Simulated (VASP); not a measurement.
# Which magnetic order does FeI2 take?, part 2 of 3

Aim: compare collinear orders of FeI2. The start is a cell from a database of measured crystal structures.

VASP 6.6.1, plane waves and PAW; the level of theory is named at each step.

So far. Step 2 (Magnetic order, 3 atoms, start order ferro): The largest moment at the end is 3.64 μB, and the moments of the cell sum to 4.00 μB.

The database entry behind the starting cell has ideal inner coordinates that were not refined, so it need not match the best structure at ambient conditions.

**3. Magnetic order, 6 atoms, start order antiferro q=(0,1/2,0)**

This step: PBE, DFT+U (Fe d 4.5 eV), spin-polarised, from moments of both signs; plane waves and PAW (Fe, I) (VASP 6.6.1).

System of this step: FeI2. The structure is trigonal, space group P-3m1 (No. 164). Conventional cell: a = 4.040 Å, b = 4.040 Å, c = 6.750 Å, α = 90.00°, β = 90.00°, γ = 120.00°. Nearest to Fe lie 6 I at 2.88 Å. I has 3 Fe at 2.88 Å nearest. Farther neighbours and most contacts between anions are not listed.

File INCAR:

```
SYSTEM = FeI2
PREC = Accurate
ENCUT = 350
EDIFF = 1E-06
NELM = 150
ISMEAR = -1
SIGMA = 0.1
LREAL = .FALSE.
ALGO = Normal
GGA = PE
NBANDS = 31
ISPIN = 2
MAGMOM = 4 -4 0 0 0 0
LDAU = .TRUE.
LDAUTYPE = 2
LDAUL = 2 -1
LDAUU = 4.5 0
LDAUJ = 0 0
LDAUPRINT = 1
LASPH = .TRUE.
LMAXMIX = 4
LORBIT = 11
LWAVE = .FALSE.
LCHARG = .TRUE.
KPAR = 4
AMIX = 0.2
BMIX = 1E-04
AMIX_MAG = 0.8
BMIX_MAG = 1E-04
```

File POSCAR:

```
FeI2
1.0
    4.0400000000      0.0000000000      0.0000000000
   -4.0400000000      6.9974852626      0.0000000000
    0.0000000000      0.0000000000      6.7500000000
Fe I
2 4
Direct
    0.0000000000      0.0000000000      0.0000000000
    0.0000000000      0.5000000000      0.0000000000
    0.3333333333      0.3333333334      0.2500000000
    0.3333333333      0.8333333333      0.2500000000
    0.6666666667      0.1666666666      0.7500000000
    0.6666666667      0.6666666666      0.7500000000
```

File KPOINTS:

```
Automatic mesh
0
Gamma
6 3 4
0 0 0
```

The projector-augmented-wave data sets are Fe and I (PBE family, release 64).

On the command line:

```console
$ mpirun -np 4 vasp_std
```

The log of the run:

```text
[banner, memory and clock lines left out]
running    4 mpi-ranks, on    1 nodes
 distrk:  each k-point on    1 cores,    4 groups
 distr:  one band on    1 cores,    1 groups

 POSCAR found type information on POSCAR FeI
 POSCAR found :  2 types and       6 ions
 LDA part: xc-table for (Slater+PW92), standard interpolation
 POSCAR, INCAR and KPOINTS ok, starting setup
 FFT: planning ... GRIDC
 FFT: planning ... GRID_SOFT
 FFT: planning ... GRID
 WAVECAR not read
 entering main loop
       N       E                     dE             d eps       ncg     rms          rms(c)
DAV:   1     0.275261703547E+03    0.27526E+03   -0.13368E+04  3472   0.902E+02
DAV:   2     0.129143363519E+02   -0.26235E+03   -0.25129E+03  3542   0.236E+02
DAV:   3    -0.187726596299E+02   -0.31687E+02   -0.30915E+02  4475   0.934E+01
DAV:   4    -0.201377702865E+02   -0.13651E+01   -0.13589E+01  4657   0.226E+01
DAV:   5    -0.201772810124E+02   -0.39511E-01   -0.39476E-01  4543   0.389E+00    0.165E+01
DAV:   6    -0.176321614960E+02    0.25451E+01   -0.13631E+01  4455   0.739E+01    0.147E+01
DAV:   7    -0.180482280164E+02   -0.41607E+00   -0.34607E+00  3990   0.809E+00    0.115E+01
DAV:   8    -0.192940073667E+02   -0.12458E+01   -0.12086E+00  4959   0.882E+00    0.803E+00
DAV:   9    -0.197364057845E+02   -0.44240E+00   -0.84613E-01  4963   0.105E+01    0.476E+00
DAV:  10    -0.199556054794E+02   -0.21920E+00   -0.21082E-01  4697   0.388E+00    0.168E+00
DAV:  11    -0.201000417736E+02   -0.14444E+00   -0.92933E-02  5584   0.656E+00    0.844E-01
DAV:  12    -0.201204040847E+02   -0.20362E-01   -0.27650E-02  4734   0.167E+00    0.578E-01
DAV:  13    -0.201229935971E+02   -0.25895E-02   -0.40066E-03  4796   0.649E-01    0.252E-01
DAV:  14    -0.201248522186E+02   -0.18586E-02   -0.14971E-03  4999   0.449E-01    0.107E-01
DAV:  15    -0.201251070977E+02   -0.25488E-03   -0.56587E-04  5364   0.174E-01    0.664E-02
DAV:  16    -0.201252418979E+02   -0.13480E-03   -0.19005E-04  5616   0.109E-01    0.537E-02
DAV:  17    -0.201253821841E+02   -0.14029E-03   -0.24466E-04  5193   0.130E-01    0.453E-02
DAV:  18    -0.201255742177E+02   -0.19203E-03   -0.10063E-03  5149   0.275E-01    0.327E-02
DAV:  19    -0.201256825995E+02   -0.10838E-03   -0.58245E-04  5475   0.195E-01    0.250E-02
DAV:  20    -0.201257514641E+02   -0.68865E-04   -0.11356E-04  5635   0.929E-02    0.195E-02
DAV:  21    -0.201257884620E+02   -0.36998E-04   -0.12261E-04  5546   0.105E-01    0.169E-02
DAV:  22    -0.201258155509E+02   -0.27089E-04   -0.52789E-05  5805   0.650E-02    0.151E-02
DAV:  23    -0.201258341852E+02   -0.18634E-04   -0.28603E-05  5450   0.457E-02    0.144E-02
DAV:  24    -0.201258547109E+02   -0.20526E-04   -0.51455E-05  5220   0.596E-02    0.144E-02
DAV:  25    -0.201258558455E+02   -0.11346E-05   -0.29776E-06  3735   0.119E-02    0.142E-02
DAV:  26    -0.201258651283E+02   -0.92828E-05   -0.91799E-06  2503   0.280E-02    0.143E-02
DAV:  27    -0.201258858711E+02   -0.20743E-04   -0.70125E-05  5490   0.661E-02    0.153E-02
DAV:  28    -0.201253410041E+02    0.54487E-03   -0.51858E-03  5820   0.634E-01    0.286E-02
DAV:  29    -0.201245994305E+02    0.74157E-03   -0.89821E-03  5776   0.807E-01    0.481E-02
DAV:  30    -0.201245088014E+02    0.90629E-04   -0.55640E-03  5808   0.598E-01    0.517E-02
[...]
DAV:  39    -0.201244719110E+02    0.43114E-03   -0.15532E-02  5668   0.108E+00    0.533E-02
DAV:  40    -0.201251172227E+02   -0.64531E-03   -0.71896E-03  5730   0.679E-01    0.463E-02
DAV:  41    -0.201257305129E+02   -0.61329E-03   -0.89452E-04  5350   0.215E-01    0.372E-02
DAV:  42    -0.201258250248E+02   -0.94512E-04   -0.86921E-05  4842   0.954E-02    0.375E-02
DAV:  43    -0.201258078182E+02    0.17207E-04   -0.37191E-05  5652   0.492E-02    0.376E-02
DAV:  44    -0.201258106959E+02   -0.28777E-05   -0.18726E-06  3533   0.104E-02    0.372E-02
DAV:  45    -0.201258198562E+02   -0.91603E-05   -0.13638E-03  5800   0.332E-01    0.377E-02
DAV:  46    -0.201259212914E+02   -0.10144E-03   -0.11589E-03  5856   0.305E-01    0.290E-02
DAV:  47    -0.201250846424E+02    0.83665E-03   -0.15770E-02  5506   0.115E+00    0.515E-02
DAV:  48    -0.201262554225E+02   -0.11708E-02   -0.86038E-04  3493   0.207E-01    0.262E-02
DAV:  49    -0.201262870866E+02   -0.31664E-04   -0.57265E-05  5288   0.737E-02    0.239E-02
DAV:  50    -0.201262876765E+02   -0.58993E-06   -0.47488E-06  4454   0.198E-02
   1 F= -.20126288E+02 E0= -.20126275E+02  d E =-.250978E-04  mag=     0.0000
```

Wall time 5.4 min (4 MPI ranks of AMD EPYC 7R43, shared host); peak memory 1.4 GiB.

From OUTCAR (step 3):

```text
  LATTYP: Found a simple orthorhombic cell.
 ALAT       =     4.0400000000
 B/A-ratio  =     1.6707920792
 C/A-ratio  =     1.7320508076

 Subroutine GETGRP returns: Found  4 space group operations
 (whereof  4 operations were pure point group operations)

The static configuration has the point symmetry C_2h.

 Found     28 irreducible k-points:

   k-points           NKPTS =     28   k-points in BZ     NKDIM =     28   number of bands    NBANDS=     31

   dimension x,y,z NGX =    28 NGY =   50 NGZ =   42
   dimension x,y,z NGXF=    56 NGYF=  100 NGZF=   84

   ENCUT  =  350.0 eV  25.72 Ry    5.07 a.u.   6.16 12.33 10.30*2*pi/ulx,y,z

   NELECT =      44.0000    total number of electrons

atom =   1  type =  1  l = 2

 onsite density matrix

spin component  1

  0.9631  0.0000  0.0000 -0.0100  0.0000
  0.0000  0.9718  0.0008 -0.0000 -0.0133
  0.0000  0.0008  0.9565 -0.0000  0.0011
 -0.0100 -0.0000 -0.0000  0.9716 -0.0000
  0.0000 -0.0133  0.0011 -0.0000  0.9605

spin component  2

  0.0332  0.0000  0.0000 -0.0306  0.0000
  0.0000  0.3431 -0.1359  0.0000  0.3216
  0.0000 -0.1359  0.0984  0.0000 -0.2247
 -0.0306  0.0000  0.0000  0.0740  0.0000
  0.0000  0.3216 -0.2247  0.0000  0.6549

 occupancies and eigenvectors

  o =  0.0162  v =  0.0000  0.0000  0.0000  0.0000  0.0000 -0.0000  0.1313  0.9540 -0.0000  0.2696      0.0000  0.0000  0.0000  0.0000  0.0000  0.0000  0.0000  0.0000  0.0000  0.0000
  o =  0.0168  v =  0.0000  0.0000  0.0000  0.0000  0.0000  0.8814  0.0000  0.0000  0.4723  0.0000      0.0000  0.0000  0.0000  0.0000  0.0000  0.0000  0.0000  0.0000  0.0000  0.0000
  o =  0.0904  v =  0.0000  0.0000  0.0000  0.0000  0.0000 -0.4723  0.0000  0.0000  0.8814 -0.0000      0.0000  0.0000  0.0000  0.0000  0.0000  0.0000  0.0000  0.0000  0.0000  0.0000
  o =  0.1417  v =  0.0000  0.0000  0.0000  0.0000  0.0000 -0.0000 -0.8528 -0.0300  0.0000  0.5214      0.0000  0.0000  0.0000  0.0000  0.0000  0.0000  0.0000  0.0000  0.0000  0.0000
  o =  0.9385  v =  0.0000  0.0000  0.0000  0.0000  0.0000  0.0000  0.5054 -0.2983  0.0000  0.8096      0.0000  0.0000  0.0000  0.0000  0.0000  0.0000  0.0000  0.0000  0.0000  0.0000
  o =  0.9514  v =  0.0000 -0.5327  0.2639 -0.0000 -0.8041  0.0000  0.0000  0.0000  0.0000  0.0000      0.0000  0.0000  0.0000  0.0000  0.0000  0.0000  0.0000  0.0000  0.0000  0.0000
  o =  0.9564  v = -0.8336  0.0000  0.0000 -0.5524  0.0000  0.0000  0.0000  0.0000  0.0000  0.0000      0.0000  0.0000  0.0000  0.0000  0.0000  0.0000  0.0000  0.0000  0.0000  0.0000
  o =  0.9569  v =  0.0000 -0.1434 -0.9645 -0.0000 -0.2216  0.0000  0.0000  0.0000  0.0000  0.0000      0.0000  0.0000  0.0000  0.0000  0.0000  0.0000  0.0000  0.0000  0.0000  0.0000
  o =  0.9782  v = -0.5524 -0.0000 -0.0000  0.8336 -0.0000  0.0000  0.0000  0.0000  0.0000  0.0000      0.0000  0.0000  0.0000  0.0000  0.0000  0.0000  0.0000  0.0000  0.0000  0.0000
  o =  0.9806  v =  0.0000 -0.8341 -0.0028  0.0000  0.5517  0.0000  0.0000  0.0000  0.0000  0.0000      0.0000  0.0000  0.0000  0.0000  0.0000  0.0000  0.0000  0.0000  0.0000  0.0000

atom =   2  type =  1  l = 2

 onsite density matrix

spin component  1

  0.0332 -0.0000 -0.0000 -0.0306  0.0000
 -0.0000  0.3431 -0.1359 -0.0000  0.3216
 -0.0000 -0.1359  0.0984  0.0000 -0.2247
 -0.0306 -0.0000  0.0000  0.0740  0.0000
  0.0000  0.3216 -0.2247  0.0000  0.6549

spin component  2

  0.9631  0.0000 -0.0000 -0.0100  0.0000
  0.0000  0.9718  0.0008 -0.0000 -0.0133
 -0.0000  0.0008  0.9565 -0.0000  0.0011
 -0.0100 -0.0000 -0.0000  0.9716 -0.0000
  0.0000 -0.0133  0.0011 -0.0000  0.9605

 occupancies and eigenvectors

  o =  0.0162  v = -0.0000  0.1313  0.9540 -0.0000  0.2696  0.0000  0.0000  0.0000  0.0000  0.0000      0.0000  0.0000  0.0000  0.0000  0.0000  0.0000  0.0000  0.0000  0.0000  0.0000
  o =  0.0168  v =  0.8814  0.0000  0.0000  0.4723  0.0000  0.0000  0.0000  0.0000  0.0000  0.0000      0.0000  0.0000  0.0000  0.0000  0.0000  0.0000  0.0000  0.0000  0.0000  0.0000
  o =  0.0904  v =  0.4723 -0.0000 -0.0000 -0.8814 -0.0000  0.0000  0.0000  0.0000  0.0000  0.0000      0.0000  0.0000  0.0000  0.0000  0.0000  0.0000  0.0000  0.0000  0.0000  0.0000
  o =  0.1417  v =  0.0000 -0.8528 -0.0300  0.0000  0.5214  0.0000  0.0000  0.0000  0.0000  0.0000      0.0000  0.0000  0.0000  0.0000  0.0000  0.0000  0.0000  0.0000  0.0000  0.0000
  o =  0.9385  v = -0.0000 -0.5054  0.2983 -0.0000 -0.8096  0.0000  0.0000  0.0000  0.0000  0.0000      0.0000  0.0000  0.0000  0.0000  0.0000  0.0000  0.0000  0.0000  0.0000  0.0000
  o =  0.9514  v =  0.0000  0.0000  0.0000  0.0000  0.0000  0.0000 -0.5327  0.2639 -0.0000 -0.8041      0.0000  0.0000  0.0000  0.0000  0.0000  0.0000  0.0000  0.0000  0.0000  0.0000
  o =  0.9564  v =  0.0000  0.0000  0.0000  0.0000  0.0000 -0.8336 -0.0000 -0.0000 -0.5524 -0.0000      0.0000  0.0000  0.0000  0.0000  0.0000  0.0000  0.0000  0.0000  0.0000  0.0000
  o =  0.9569  v =  0.0000  0.0000  0.0000  0.0000  0.0000 -0.0000  0.1434  0.9645 -0.0000  0.2216      0.0000  0.0000  0.0000  0.0000  0.0000  0.0000  0.0000  0.0000  0.0000  0.0000
  o =  0.9782  v =  0.0000  0.0000  0.0000  0.0000  0.0000 -0.5524 -0.0000 -0.0000  0.8336  0.0000      0.0000  0.0000  0.0000  0.0000  0.0000  0.0000  0.0000  0.0000  0.0000  0.0000
  o =  0.9806  v =  0.0000  0.0000  0.0000  0.0000  0.0000 -0.0000  0.8341  0.0028  0.0000 -0.5517      0.0000  0.0000  0.0000  0.0000  0.0000  0.0000  0.0000  0.0000  0.0000  0.0000

 E-fermi :   4.2871

 spin component 1
 k-point     1 :       0.0000    0.0000    0.0000
  band No.  band energies     occupation
    ...
     18       2.9050      1.00000
     19       2.9747      1.00000
     20       3.0537      1.00000
     21       3.0900      0.99999
     22       3.0941      0.99999
     23       5.6581      0.00000
     24       5.7577      0.00000
     25       5.8648      0.00000
     26       6.7201      0.00000
     27       6.9240      0.00000
    ...

 k-point     2 :       0.1667   -0.0000    0.0000
  band No.  band energies     occupation
    ...
     18       2.1826      1.00000
     19       2.2945      1.00000
     20       2.5792      1.00000
     21       2.9202      1.00000
     22       3.0919      0.99999
     23       5.6088      0.00000
     24       5.8025      0.00000
     25       5.8423      0.00000
     26       6.8052      0.00000
     27       7.0755      0.00000
    ...

 k-point     3 :       0.3333    0.0000    0.0000
  band No.  band energies     occupation
    ...
     18       1.7775      1.00000
     19       2.0763      1.00000
     20       2.1431      1.00000
     21       2.6471      1.00000
     22       2.9450      1.00000
     23       5.5069      0.00001
     24       5.6925      0.00000
     25       5.9101      0.00000
     26       6.6260      0.00000
     27       7.2714      0.00000
    ...

 k-point     4 :       0.5000    0.0000    0.0000
  band No.  band energies     occupation
    ...
     18       1.6578      1.00000
     19       1.8527      1.00000
     20       1.9345      1.00000
     21       2.7013      1.00000
     22       2.9372      1.00000
     23       5.3962      0.00002
     24       5.5512      0.00000
     25       5.9278      0.00000
     26       6.4071      0.00000
     27       7.2772      0.00000
    ...

  Total        1.8669167      0.7730438      0.2147228      0.0000000     -0.3018420      0.0000000
  in kB       15.6750303      6.4906409      1.8028587      0.0000000     -2.5343299      0.0000000
  external PRESSURE =       7.9895099 kB  Pullay stress =       0.0000000 kB

  energy-cutoff  :      350.00
  volume of cell :      190.82
      direct lattice vectors                 reciprocal lattice vectors
     4.040000000  0.000000000  0.000000000     0.247524752  0.142908482  0.000000000
    -4.040000000  6.997485263  0.000000000     0.000000000  0.142908482  0.000000000
     0.000000000  0.000000000  6.750000000     0.000000000  0.000000000  0.148148148

 POSITION                                       TOTAL-FORCE (eV/Angst)
 -----------------------------------------------------------------------------------
      0.00000      0.00000      0.00000         0.000000     -0.000000      0.000000
     -2.02000      3.49874      0.00000        -0.000000     -0.000000      0.000000
     -0.00000      2.33250      1.68750        -0.000000     -0.034414     -0.301661
     -2.02000      5.83124      1.68750        -0.000000     -0.034414     -0.301661
      2.02000      1.16625      5.06250         0.000000      0.034414      0.301661
      0.00000      4.66499      5.06250         0.000000      0.034414      0.301661
 -----------------------------------------------------------------------------------
    total drift:                               -0.000000      0.000000      0.000000

  FREE ENERGIE OF THE ION-ELECTRON SYSTEM (eV)
  ---------------------------------------------------
  free  energy   TOTEN  =       -20.1262876765 eV

  energy  without entropy=      -20.1262625787  energy(sigma->0) =      -20.12627513

 total charge
# of ion       s       p       d       tot
------------------------------------------
    1        0.288   0.261   6.011   6.560
    2        0.288   0.261   6.011   6.560
    3        1.511   2.791   0.018   4.321
    4        1.511   2.791   0.018   4.321
    5        1.511   2.791   0.018   4.321
    6        1.511   2.791   0.018   4.321
--------------------------------------------------
tot          6.620  11.686  12.096  30.402

 magnetization (x)
# of ion       s       p       d       tot
------------------------------------------
    1        0.029   0.020   3.616   3.665
    2       -0.029  -0.020  -3.616  -3.665
    3       -0.002  -0.008  -0.000  -0.010
    4        0.002   0.008   0.000   0.010
    5        0.002   0.008   0.000   0.010
    6       -0.002  -0.008  -0.000  -0.010
--------------------------------------------------
tot          0.000   0.000   0.000   0.000

[... 6 further parts left out ...]
```

The magnetic state follows from one typed start and may not be the lowest. The gap is read on the k-mesh alone, so it is an upper bound where the band edges lie off the mesh.

This step gave:

- electronic cycles: 50
- electrons: 44
- free energy (TOTEN): -20.13 eV
- Fermi energy: 4.287 eV
- metallic: no
- gap on the k-mesh: 2.109 eV
- least direct gap on the k-mesh: 2.335 eV

Spin moment in the PAW sphere by atom:

| atom | spin moment in the PAW sphere (μB) |
| --- | --- |
| Fe1 | 3.67 |
| Fe2 | -3.67 |
| I3 | -0.01 |
| I4 | 0.01 |
| I5 | 0.01 |
| I6 | -0.01 |

Force by atom:

| atom | x (eV/Å) | y (eV/Å) | z (eV/Å) | size |
| --- | --- | --- | --- | --- |
| Fe1 | 0.000 | 0.000 | 0.000 | 0.000 |
| Fe2 | 0.000 | 0.000 | 0.000 | 0.000 |
| I3 | 0.000 | -0.034 | -0.302 | 0.304 |
| I4 | 0.000 | -0.034 | -0.302 | 0.304 |
| I5 | 0.000 | 0.034 | 0.302 | 0.304 |
| I6 | 0.000 | 0.034 | 0.302 | 0.304 |

Spin density in the bc plane at fractional x = 0.000, with atoms of Fe within 0.2 Å of it.

Values in e/Å³, 10 rows by 16 columns, each cell a mean:
```
 2.2  0.5  0.0  0.0  0.0  0.0 -0.2 -1.8 -2.2 -0.4  0.0  0.0  0.0  0.0  0.3  1.8
 0.1  0.0  0.0  0.0  0.0  0.0  0.0 -0.1 -0.1  0.0  0.0  0.0  0.0  0.0  0.0  0.1
 0.0  0.0  0.0  0.0  0.0  0.0  0.0  0.0  0.0  0.0  0.0  0.0  0.0  0.0  0.0  0.0
 0.0  0.0  0.0  0.0  0.0  0.0  0.0  0.0  0.0  0.0  0.0  0.0  0.0  0.0  0.0  0.0
 0.0  0.0  0.0  0.0  0.0  0.0  0.0  0.0  0.0  0.0  0.0  0.0  0.0  0.0  0.0  0.0
 0.0  0.0  0.0  0.0  0.0  0.0  0.0  0.0  0.0  0.0  0.0  0.0  0.0  0.0  0.0  0.0
 0.0  0.0  0.0  0.0  0.0  0.0  0.0  0.0  0.0  0.0  0.0  0.0  0.0  0.0  0.0  0.0
 0.0  0.0  0.0  0.0  0.0  0.0  0.0  0.0  0.0  0.0  0.0  0.0  0.0  0.0  0.0  0.0
 0.4  0.1  0.0  0.0  0.0  0.0  0.0 -0.2 -0.4 -0.1  0.0  0.0  0.0  0.0  0.0  0.2
 3.5  1.0  0.1  0.0  0.0  0.0 -0.3 -2.3 -3.6 -0.9 -0.1  0.0  0.0  0.0  0.3  2.3
```
Columns run along b (8.1 Å), rows up along c (6.8 Å). Atoms in or near the plane, at fractional coordinates: Fe at (0.00, 0.00), Fe at (0.50, 0.00).

Valence density in the bc plane at fractional x = 0.000, with atoms of Fe within 0.2 Å of it. It is the smooth field of the valence electrons, not physical close to the nuclei.

Ten steps, logarithmic in the rise over the least value, from '0' (0.0 e/Å³) to '9' (7.5 e/Å³), each cell a mean:
```
98421111247996321111368
65322222235664222222246
33222332222332222322222
11223333221111223332211
11123333211111223333211
00122333210001123332110
00012222110000122222100
00001111100000011111000
00000110000000000100000
00000000000000000000000
00001111000000001110000
00011221100000112221100
00112332210000123332100
01123333211001223332210
11123333221111233333211
22223333222222223332222
54222222234543222222234
86421111247875221112358
98521111248996311111369
```
Columns run along b (8.1 Å), rows up along c (6.8 Å). Atoms in or near the plane, at fractional coordinates: Fe at (0.00, 0.00), Fe at (0.50, 0.00).

The largest moment at the end is 3.67 μB, and the moments of the cell sum to 0.00 μB.

(Continued in part 3 of 3.)

[Lines on the potential files, build, host, timing and source positions are cut from VASP's logs without a mark.]

[Logs are printed without paths, hosts, clocks, repeated set-up lines and the standing remarks that a program may print on its own settings, such as how far it seeks lower states.]

[Hosts, paths, dates, database ids (printed as entryN), source tags and the programs' standing remarks are cut or masked in the printed files.]

[Runs that stopped without an error message from VASP are left out.]

[In band tables of VASP the shares of atoms and orbitals are scaled to a sum of 1 inside the atoms' spheres.]
